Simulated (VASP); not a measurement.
# A VASP study of CdSe (Cadmoselite) (r2SCAN + rVV10): structure first, properties next

How well does r2SCAN + rVV10 reproduce what experiment finds for CdSe (Cadmoselite)? The cell is relaxed first, and properties follow on it. The steps: first try, full relaxation (r2SCAN + rVV10), second relaxation, single point with fields (r2SCAN + rVV10), bands along the symmetry lines (r2SCAN + rVV10), total and projected DOS (r2SCAN + rVV10), vibrations at Γ (r2SCAN + rVV10), independent-particle dielectric function (r2SCAN + rVV10), band structure (r2SCAN + rVV10 + SOC), bands along the symmetry lines (HSE06) and band structure (TB-mBJ). The start is a cell from a database of measured crystal structures.

Method: r2SCAN with rVV10; plane waves and PAW (Cd, Se), in the first sound run; inputs show where later runs differ, in VASP 6.6.1.

**Measured values to reproduce.**

“PDFgetX3: A rapid and highly automatable program for processing powder diffraction data into total scattering pair distribution functions” (2012, arxiv:1211.7126) reports for CdSe, wurtzite, by X-ray total scattering PDF refinement (bulk CdSe powder, reprocessed earlier synchrotron data): lattice constant a (hexagonal a, PDFgetX3 refinement) 4.2996 Å [bulk sample; PDF refinement value without reported uncertainty; measurement temperature …]; lattice constant c (hexagonal c, PDFgetX3 refinement) 7.0113 Å [bulk sample; PDF refinement value without reported uncertainty; measurement temperature …].

The database entry behind the starting cell differs from later determinations by our own check (inner coordinate of an old entry), so it need not match the best structure at ambient conditions.

## Step 1: Set-up

The structure is hexagonal, space group P6_3mc (No. 186). The conventional cell has a = 4.300 Å, b = 4.300 Å, c = 7.020 Å, α = 90.00°, β = 90.00°, γ = 120.00°. Cd has 4 Se at 2.61 to 2.70 Å nearest. Se has 4 Cd at 2.61 to 2.70 Å nearest. Farther neighbours and most contacts between anions are not listed.

Structure file:

```
Cd Se
1.0
     4.30000    0.00000    0.00000
    -2.15000    3.72391    0.00000
     0.00000    0.00000    7.02000
Cd Se
2 2
Cartesian
  0.0000 2.4826 0.0000
  2.1500 1.2413 3.5100
  0.0000 2.4826 2.7027
  2.1500 1.2413 6.2127
```

## Step 2: First try

This run is made with a changed input; what comes of it follows.

File INCAR:

```
SYSTEM = CdSe
PREC = Accurate
ENCUT = 400
EDIFF = 1E-06
NELM = 95
ISMEAR = 0
SIGMA = 0.05
LREAL = .FALSE.
ALGO = Normal
METAGGA = R2SCAN
LUSE_VDW = .TRUE.
IVDW_NL = 2
BPARAM = 11.95
CPARAM = 0.0093
LASPH = .TRUE.
NBANDS = 24
LORBIT = 11
LWAVE = .FALSE.
LCHARG = .FALSE.
KPAR = 4
IBRION = 2
NSW = 30
ISIF = 3
EDIFFG = -0.01
IMIX = 1
AMIX = 2
BMIX = 1E-04
```

File POSCAR:

```
CdSe
1.0
    4.3000000000      0.0000000000      0.0000000000
   -2.1500000000      3.7239092363      0.0000000000
    0.0000000000      0.0000000000      7.0200000000
Cd Se
2 2
Direct
    0.3333333333      0.6666666667      0.0000000000
    0.6666666667      0.3333333333      0.5000000000
    0.3333333333      0.6666666667      0.3850000000
    0.6666666667      0.3333333333      0.8850000000
```

File KPOINTS:

```
Automatic mesh
0
Gamma
6 6 3
0 0 0
```

PAW data sets: Cd and Se (PBE family, release 64).

Command:

```sh
> mpirun -np 4 vasp_std
```

The program printed:

```text
[banner, memory and clock lines left out]
running    4 mpi-ranks, on    1 nodes
[...]
|                                                                             |
|               ----> ADVICE to this user running VASP <----                  |
|                                                                             |
|     You have switched on vdW-DFT.                                           |
|     This routine was written and supplied by Jiri Klimes. We recommend      |
|     that you carefully read and cite the following publications:            |
|       J. Klimes, D.R. Bowler, A. Michelides                                 |
|          J. Phys.: Cond Matt. 22 022201 (2010)                              |
|       J. Klimes, D.R. Bowler, A. Michelides                                 |
|          Phys. Rev. B. 83, 195131 (2011)                                    |
|     and references therein.                                                 |
|                                                                             |

|                                                                             |
|               ----> ADVICE to this user running VASP <----                  |
|                                                                             |
|     You enforced a specific xc type in the INCAR file but a different       |
|     [... a line on the potential file left out ...]
|     I HOPE YOU KNOW WHAT YOU ARE DOING!                                     |
|                                                                             |

 LDA part: xc-table for (None), standard interpolation
 POSCAR, INCAR and KPOINTS ok, starting setup
[...]
entering main loop
       N       E                     dE             d eps       ncg     rms          rms(c)
Total rVV10 correction in eV:      1.1393183    44.2282166
Total rVV10 correction in eV:      1.1393183    44.2282166
Total rVV10 correction in eV:      1.1393183    44.2282166
Total rVV10 correction in eV:      1.1393183    44.2282166
DAV:   1     0.148000163490E+03    0.14800E+03   -0.15426E+04   672   0.113E+03
DAV:   2    -0.698672125506E+02   -0.21787E+03   -0.21277E+03   776   0.307E+02
DAV:   3    -0.802893565611E+02   -0.10422E+02   -0.10391E+02   832   0.698E+01
DAV:   4    -0.803545071043E+02   -0.65151E-01   -0.65137E-01   744   0.541E+00
DAV:   5    -0.803550218076E+02   -0.51470E-03   -0.51468E-03   832   0.432E-01    0.849E+00
Total rVV10 correction in eV:      1.2306726    44.2282153
Total rVV10 correction in eV:      1.2306726    44.2282153
Total rVV10 correction in eV:      1.2306726    44.2282153
Total rVV10 correction in eV:      1.2306726    44.2282153
DAV:   6    -0.835742047994E+02   -0.32192E+01   -0.89705E+01   784   0.118E+02    0.351E+01
Total rVV10 correction in eV:      1.1042551    44.2282162
Total rVV10 correction in eV:      1.1042551    44.2282162
Total rVV10 correction in eV:      1.1042551    44.2282162
Total rVV10 correction in eV:      1.1042551    44.2282162
DAV:   7    -0.335694607094E+03   -0.25212E+03   -0.17105E+03   952   0.296E+02    0.108E+02
Total rVV10 correction in eV:      0.7885963    55.9239828
Total rVV10 correction in eV:      0.7885963    55.9239828
Total rVV10 correction in eV:      0.7885963    55.9239828
Total rVV10 correction in eV:      0.7885963    55.9239828
DAV:   8    -0.726553944695E+04   -0.69298E+04   -0.63887E+04  1232   0.148E+03    0.724E+03
Total rVV10 correction in eV:      3.6132417    88.2939563
Total rVV10 correction in eV:      3.6132417    88.2939563
Total rVV10 correction in eV:      3.6132417    88.2939563
Total rVV10 correction in eV:      3.6132417    88.2939563
DAV:   9    -0.240509140264E+05   -0.16785E+05   -0.15241E+05   960   0.297E+03    0.145E+04
Total rVV10 correction in eV:      1.6907557   119.3810551
Total rVV10 correction in eV:      1.6907557   119.3810551
Total rVV10 correction in eV:      1.6907557   119.3810551
Total rVV10 correction in eV:      1.6907557   119.3810551
DAV:  10    -0.511623893348E+05   -0.27111E+05   -0.24537E+05  1224   0.182E+03    0.212E+04
Total rVV10 correction in eV:      6.2278723   156.0378314
Total rVV10 correction in eV:      6.2278723   156.0378314
Total rVV10 correction in eV:      6.2278723   156.0378314
|                                                                             |
|     EEEEEEE  RRRRRR   RRRRRR   OOOOOOO  RRRRRR      ###     ###     ###     |
|     E        R     R  R     R  O     O  R     R     ###     ###     ###     |
|     E        R     R  R     R  O     O  R     R     ###     ###     ###     |
|     EEEEE    RRRRRR   RRRRRR   O     O  RRRRRR       #       #       #      |
|     E        R   R    R   R    O     O  R   R                               |
|     E        R    R   R    R   O     O  R    R      ###     ###     ###     |
|     EEEEEEE  R     R  R     R  OOOOOOO  R     R     ###     ###     ###     |
|                                                                             |
|     ERROR FEXCP: supplied Exchange-correletion table                        |
|      is too small, maximal index : 4301                                     |
|                                                                             |
|       ---->  I REFUSE TO CONTINUE WITH THIS SICK JOB ... BYE!!! <----       |
|                                                                             |

Total rVV10 correction in eV:      6.2278723   156.0378314
1
1
1
1
```

The job ended after 53 s (4 MPI ranks of AMD EPYC 7R43, shared host).

Lines that name or quote the potential files are left out of all logs, and their timing lines are given in words.

The run ended with an error.

VASP's message: “ERROR FEXCP: supplied Exchange-correletion table is too small, maximal index : 4301”. No number of this run is used.

The fault in the input: mixing far too strong (IMIX = 1, AMIX = 2.0 and BMIX = 0.0001). Lower AMIX to 0.4 or under and return to the default mixer.

(Part 1 of 8 ends here.)

[Lines on the potential files, build, host, timing and source positions are cut from VASP's logs without a mark.]

[Logs are printed without paths, hosts, clocks, repeated set-up lines and the standing remarks that a program may print on its own settings, such as how far it seeks lower states.]

[Hosts, paths, dates, database ids (printed as entryN), source tags and the programs' standing remarks are cut or masked in the printed files.]

[A measured line is paired with the nearest computed mode of its activity, which favours agreement.]

[In band tables of VASP the shares of atoms and orbitals are scaled to a sum of 1 inside the atoms' spheres.]
